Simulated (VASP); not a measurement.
# YMg3 (P-6m2) in VASP: single point with PBEsol

Aim: the single point of YMg3 with PBEsol.

Program: VASP 6.6.1. These are calculated values, not measurements. Logs are shortened: lines on timing, memory, paths and dates and some standing lists are left out, and cuts for length are marked.

## 1. The cell of the first run

The structure is hexagonal, space group P-6m2 (No. 187). The conventional cell has a = 3.193 Å, b = 3.193 Å, c = 10.552 Å, α = 90.00°, β = 90.00°, γ = 120.00°. Around Y (site symmetry -6m2) lie 6 Y at 3.19 Å and 6 Mg at 3.29 Å. Around Mg (site symmetry -6m2) lie 12 Mg at 3.15 to 3.19 Å. Around Mg (site symmetry 3m) lie 9 Mg at 3.15 to 3.19 Å and 3 Y at 3.29 Å.

The cell comes from a database or a generator and needn't be the stable form of this composition.

## 2. Single point, PBEsol (functional PBEsol, strained and moved within the space group)

Input file INCAR:

```
PREC = Accurate
ENCUT = 520
EDIFF = 1E-7
ISMEAR = 0
SIGMA = 0.1
LREAL = False
LASPH = True
NELM = 100
ALGO = Normal
ISIF = 2
LWAVE = False
LCHARG = False
GGA = PS
NBANDS = 16
```

Input file KPOINTS:

```
Automatic mesh
0
Gamma
  15 15 4
```

Input file POSCAR:

```
YMg3
1.0
    3.1929665649      0.0000000000      0.0000000000
   -1.5964832825      2.7651901586      0.0000000000
    0.0000000000      0.0000000000     10.5521694506
Y Mg
1 3
Direct
    0.6666666700      0.3333333300      0.5000000000
    0.6666666700      0.3333333300      0.0000000000
    0.3333333300      0.6666666700      0.2421180000
    0.3333333300      0.6666666700      0.7578820000
```

Potentials or basis: VASP PAW PBE potentials, release 64 (Y_sv, Mg).

The run is started by

```sh
> cat potpaw_PBE.64/Y_sv/POTCAR potpaw_PBE.64/Mg/POTCAR > POTCAR
> mpirun -np 1 vasp_std > vasp.out
```

OUTCAR:

```text
PREC = Accurate
   ENCUT = 520
   EDIFF = 1E-7
   ISMEAR = 0
   LREAL = False
   LASPH = True
   NELM = 100
   ISIF = 2
   GGA = PS

 ion  position               nearest neighbor table
   1  0.667  0.333  0.500-   3 3.29   4 3.29   3 3.29   4 3.29   3 3.29   4 3.29
   2  0.667  0.333  0.000-   3 3.15   4 3.15   3 3.15   4 3.15   3 3.15   4 3.15
   3  0.333  0.667  0.242-   2 3.15   2 3.15   2 3.15   1 3.29   1 3.29   1 3.29
   4  0.333  0.667  0.758-   2 3.15   2 3.15   2 3.15   1 3.29   1 3.29   1 3.29

  LATTYP: Found a hexagonal cell.
 ALAT       =     3.1929665649
 C/A-ratio  =     3.3048167703

  Lattice vectors:

 A1 = (   3.1929665649,   0.0000000000,   0.0000000000)
 A2 = (  -1.5964832825,   2.7651901586,   0.0000000000)
 A3 = (   0.0000000000,   0.0000000000,  10.5521694506)

Analysis of symmetry for initial positions (statically):
=====================================================================
 Subroutine PRICEL returns:
 Original cell was already a primitive cell.

 Routine SETGRP: Setting up the symmetry group for a
 hexagonal supercell.

 Subroutine GETGRP returns: Found 12 space group operations
 (whereof 12 operations were pure point group operations)
 out of a pool of 24 trial point group operations.

The static configuration has the point symmetry D_3h.

Analysis of symmetry for dynamics (positions and initial velocities):
=====================================================================
 Subroutine PRICEL returns:
 Original cell was already a primitive cell.

 Routine SETGRP: Setting up the symmetry group for a
 hexagonal supercell.

 Subroutine GETGRP returns: Found 12 space group operations
 (whereof 12 operations were pure point group operations)
 out of a pool of 24 trial point group operations.

The dynamic configuration has the point symmetry D_3h.

 Subroutine INISYM returns: Found 12 space group operations
 (whereof 12 operations are pure point group operations),
 and found     1 'primitive' translations

----------------------------------------------------------------------------------------

                                     Primitive cell

  volume of cell :      93.1668

  direct lattice vectors                    reciprocal lattice vectors
     3.192966565  0.000000000  0.000000000     0.313188372  0.180819391  0.000000000
    -1.596483282  2.765190159  0.000000000     0.000000000  0.361638782  0.000000000
     0.000000000  0.000000000 10.552169451     0.000000000  0.000000000  0.094767242

  length of vectors
     3.192966565  3.192966565 10.552169451     0.361638782  0.361638782  0.094767242

  position of ions in fractional coordinates (direct lattice)
     0.666666670  0.333333330  0.500000000
     0.666666670  0.333333330  0.000000000
     0.333333330  0.666666670  0.242118000
     0.333333330  0.666666670  0.757882000

  ion indices of the primitive-cell ions
   primitive index   ion index
                 1           1
                 2           2
                 3           3
                 4           4

----------------------------------------------------------------------------------------

 KPOINTS: Automatic mesh

Automatic generation of k-mesh.
 Grid dimensions read from file:
 generate k-points for:   15   15    4

 Generating k-lattice:

  Cartesian coordinates                     Fractional coordinates (reciprocal lattice)
     0.020879225  0.012054626  0.000000000     0.066666667  0.000000000  0.000000000
     0.000000000  0.024109252  0.000000000     0.000000000  0.066666667  0.000000000
     0.000000000  0.000000000  0.023691811     0.000000000  0.000000000  0.250000000

  Length of vectors
     0.024109252  0.024109252  0.023691811

  Shift w.r.t. Gamma in fractional coordinates (k-lattice)
     0.000000000  0.000000000  0.000000000

 Subroutine IBZKPT returns following result:
 ===========================================

 Found     81 irreducible k-points:

 Following reciprocal coordinates:
            Coordinates               Weight
  0.000000  0.000000  0.000000      1.000000
  0.066667 -0.000000  0.000000      6.000000
  0.133333  0.000000  0.000000      6.000000
  0.200000 -0.000000  0.000000      6.000000
  0.266667  0.000000  0.000000      6.000000
  0.333333 -0.000000  0.000000      6.000000
[... 16 lines left out ...]
  0.333333  0.200000  0.000000     12.000000
  0.400000  0.200000  0.000000      6.000000
 [... further k-points ...]
   k-points           NKPTS =     81   k-points in BZ     NKDIM =     81   number of bands    NBANDS=     16
   number of dos      NEDOS =    301   number of ions     NIONS =      4
   total plane-waves  NPLWV =  46080
   dimension x,y,z NGX =    24 NGY =   24 NGZ =   80
   dimension x,y,z NGXF=    48 NGYF=   48 NGZF=  160
   ions per type =               1   3
   NGX,Y,Z   is equivalent  to a cutoff of  12.50, 12.50, 12.60 a.u.
   NGXF,Y,Z  is equivalent  to a cutoff of  24.99, 24.99, 25.21 a.u.
 SYSTEM =  unknown system
   PREC   = accura    normal or accurate (medium, high low for compatibility)
   ISTART =      0    job   : 0-new  1-cont  2-samecut
   ICHARG =      2    charge: 1-file 2-atom 10-const
   ISPIN  =      1    spin polarized calculation?
   LNONCOLLINEAR =      F non collinear calculations
   LSORBIT =      F    spin-orbit coupling
   LASPH  =      T    aspherical Exc in radial PAW
   ENCUT  =  520.0 eV  38.22 Ry    6.18 a.u.   5.94  5.94 19.62*2*pi/ulx,y,z
   NELM   =    100;   NELMIN=  2; NELMDL= -5     # of ELM steps
   EDIFF  = 0.1E-06   stopping-criterion for ELM
   LREAL  =      F    real-space projection
   EDIFFG = 0.1E-05   stopping-criterion for IOM
   NSW    =      0    number of steps for IOM
   IBRION =     -1    ionic relax: 0-MD 1-quasi-New 2-CG
   NFREE  =      0    steps in history (QN), initial steepest desc. (CG)
   ISIF   =      2    stress and relaxation
   ISYM   =      2    0-nonsym 1-usesym 2-fastsym
   POTIM  = 0.5000    time-step for ionic-motion
   TEBEG  =    0.0;   TEEND  =   0.0 temperature during run
   PSTRESS=    0.0 pullay stress
   NELECT =      17.0000    total number of electrons
   NUPDOWN=      -1.0000    fix difference up-down
   EMIN   =  10.00;   EMAX   =-10.00  energy-range for DOS
   EFERMI =   0.00;   METHOD = LEGACY
   ISMEAR =     0;   SIGMA  =   0.10  broadening in eV -4-tet -1-fermi 0-gaus
   EFERMI_NEDOS =   21; number of points for ismear=-14 and -15
   IALGO  =     38    algorithm
   IMIX   =      4    mixing-type and parameters
     AMIX     =   0.40;   BMIX     =  1.00
     AMIX_MAG =   1.60;   BMIX_MAG =  1.00
  volume/ion in A,a.u.               =      23.29       157.18
  Fermi-wavevector in a.u.,A,eV,Ry     =   0.928547  1.754700 11.730948  0.862200
  Thomas-Fermi vector in A             =   2.054736
   LORBIT       =      0    0 simple, 1 ext, 2 COOP (PROOUT), +10 PAW based schemes
   GGA     = PS    functional components
   LHFCALC =     F    Hartree Fock is set to
   AEXX    =    0.0000 exact exchange contribution
   IVDW    =     0    specifies the selected vdW correction
   LEPSILON=     F    determine dielectric tensor
   LRPA    =     F    only Hartree local field effects (RPA)
 non-spin polarized calculation
 Gauss-broadening in eV      SIGMA  =   0.10
  energy-cutoff  :      520.00
  volume of cell :       93.17
 maximum number of plane-waves:      2544
 NGX is ok and might be reduce to    24
   NGX = 11   NGY = 11   NGZ = 39

 number of electron      17.0000001 magnetization

 Free energy of the ion-electron system (eV)
  ---------------------------------------------------
  ext. energy  EPLUGINS =         0.00000000
  ---------------------------------------------------
  free energy    TOTEN  =       -11.85293235 eV

  energy without entropy =      -11.83603415  energy(sigma->0) =      -11.84448325

 E-fermi :   3.0288     XC(G=0):  -9.1329

 val. band max:        3.0265517020   @ k =   0.3333  -0.0000   0.2500
 cond. band min:       3.0310173178   @ k =   0.3333   0.2000   0.0000
 fundamental gap:      0.0044656159
 Fermi energy:         3.0288094526

 k-point     1 :       0.0000    0.0000    0.0000
  band No.  band energies     occupation
      1     -39.1252      2.00000
      2     -19.2303      2.00000
      3     -18.5542      2.00000
      4     -18.5542      2.00000
      5      -3.6131      2.00000
      6      -2.1915      2.00000
[... 8 lines left out ...]
     15       8.6280      0.00000
     16      11.7756      0.00000

 k-point     2 :       0.0667   -0.0000    0.0000
  band No.  band energies     occupation
      1     -39.1177      2.00000
      2     -19.2209      2.00000
      3     -18.6130      2.00000
      4     -18.5668      2.00000
      5      -3.5226      2.00000
      6      -2.1121      2.00000
[... 8 lines left out ...]
     15       9.1854      0.00000
     16      11.6927      0.00000

 k-point     3 :       0.1333    0.0000    0.0000
  band No.  band energies     occupation
      1     -39.0964      2.00000
      2     -19.1943      2.00000
      3     -18.7763      2.00000
      4     -18.6023      2.00000
      5      -3.2532      2.00000
      6      -1.8754      2.00000
[... 8 lines left out ...]
     15       9.8102      0.00000
     16      10.4638      0.00000

 k-point     4 :       0.2000   -0.0000    0.0000
  band No.  band energies     occupation
      1     -39.0648      2.00000
      2     -19.1548      2.00000
      3     -19.0093      2.00000
      4     -18.6540      2.00000
      5      -2.8102      2.00000
      6      -1.4863      2.00000
[... 8 lines left out ...]
     15       8.6056      0.00000
     16       9.8116      0.00000
[... 324 lines left out ...]
 k-point    22 :       0.2667    0.2000    0.0000
  band No.  band energies     occupation
      1     -38.9581      2.00000
      2     -19.5590      2.00000
      3     -19.0211      2.00000
      4     -19.0162      2.00000
      5      -0.4092      2.00000
      6       0.5343      2.00000
[... 8 lines left out ...]
     15       6.7546      0.00000
     16       7.3107      0.00000

 k-point    23 :       0.3333    0.2000    0.0000
  band No.  band energies     occupation
      1     -38.9402      2.00000
      2     -19.6278      2.00000
      3     -19.0947      2.00000
      4     -18.9986      2.00000
      5       0.5765      2.00000
      6       1.2534      2.00000
[... 8 lines left out ...]
     15       6.8265      0.00000
     16       7.1468      0.00000

 k-point    24 :       0.4000    0.2000    0.0000
  band No.  band energies     occupation
      1     -38.9339      2.00000
      2     -19.6510      2.00000
      3     -19.1232      2.00000
      4     -18.9907      2.00000
      5       1.5557      2.00000
      6       1.6979      2.00000
[... 8 lines left out ...]
     15       6.9730      0.00000
     16       7.1531      0.00000

 [... further k-points ...]
[... 5 lines left out ...]
  --------------------------------------------------------------------------------------
  -------------------------------------------------------------------------------------
  Total        1.5335888      1.5335888      1.7156548     -0.0000000     -0.0000000      0.0000000
  in kB       26.3729296     26.3729296     29.5038956     -0.0000000     -0.0000000      0.0000000
  external PRESSURE =      27.4165850 kB  Pullay stress =       0.0000000 kB

 VOLUME and BASIS-vectors are now :
 -----------------------------------------------------------------------------
  energy-cutoff  :      520.00
  volume of cell :       93.17
      direct lattice vectors                 reciprocal lattice vectors
     3.192966565  0.000000000  0.000000000     0.313188372  0.180819391  0.000000000
    -1.596483282  2.765190159  0.000000000     0.000000000  0.361638782  0.000000000
     0.000000000  0.000000000 10.552169451     0.000000000  0.000000000  0.094767242

 POSITION                                       TOTAL-FORCE (eV/Angst)
 -----------------------------------------------------------------------------------
      1.59648      0.92173      5.27608        -0.000000      0.000000      0.000000
      1.59648      0.92173      0.00000         0.000000      0.000000      0.000000
     -0.00000      1.84346      2.55487         0.000000     -0.000000     -0.174850
     -0.00000      1.84346      7.99730         0.000000     -0.000000      0.174850
 -----------------------------------------------------------------------------------
    total drift:                               -0.000011      0.000006      0.000000

  FREE ENERGIE OF THE ION-ELECTRON SYSTEM (eV)
  ---------------------------------------------------
  free  energy   TOTEN  =       -11.8529323541 eV

  energy  without entropy=      -11.8360341452  energy(sigma->0) =      -11.84448325
```

It took 2.3 min on 1 thread of AMD EPYC 7R13 (Zen 3), shared host; peak memory 0.28 GiB.

What came out:

* Free energy: -11.8529 eV
* Pressure: 2.7 GPa
* Largest force: 0.175 eV/Å
* Band gap on the k mesh: none (metal or under the smearing width)

Forces in eV/Å, atoms in the order of the input:
```
Y    0.000  0.000  0.000
Mg   0.000  0.000  0.000
Mg   0.000  0.000 -0.175
Mg   0.000  0.000  0.175
```

Levels at points of the mesh, in eV from the Fermi level:
```tsv
k point	band 5	band 6	band 7	band 8	band 9	band 10	band 11	band 12	band 13	band 14
(0.00, 0.00, 0.00)	-6.64	-5.22	-4.64	-1.76	-0.96	2.01	2.37	2.37	5.13	5.13
(0.00, 0.00, 0.50)	-6.48	-5.85	-3.23	-3.22	-0.48	2.29	2.37	2.37	5.13	5.13
```

Caveat: the PAW data sets were made with another functional, which shifts forces and pressure a little.
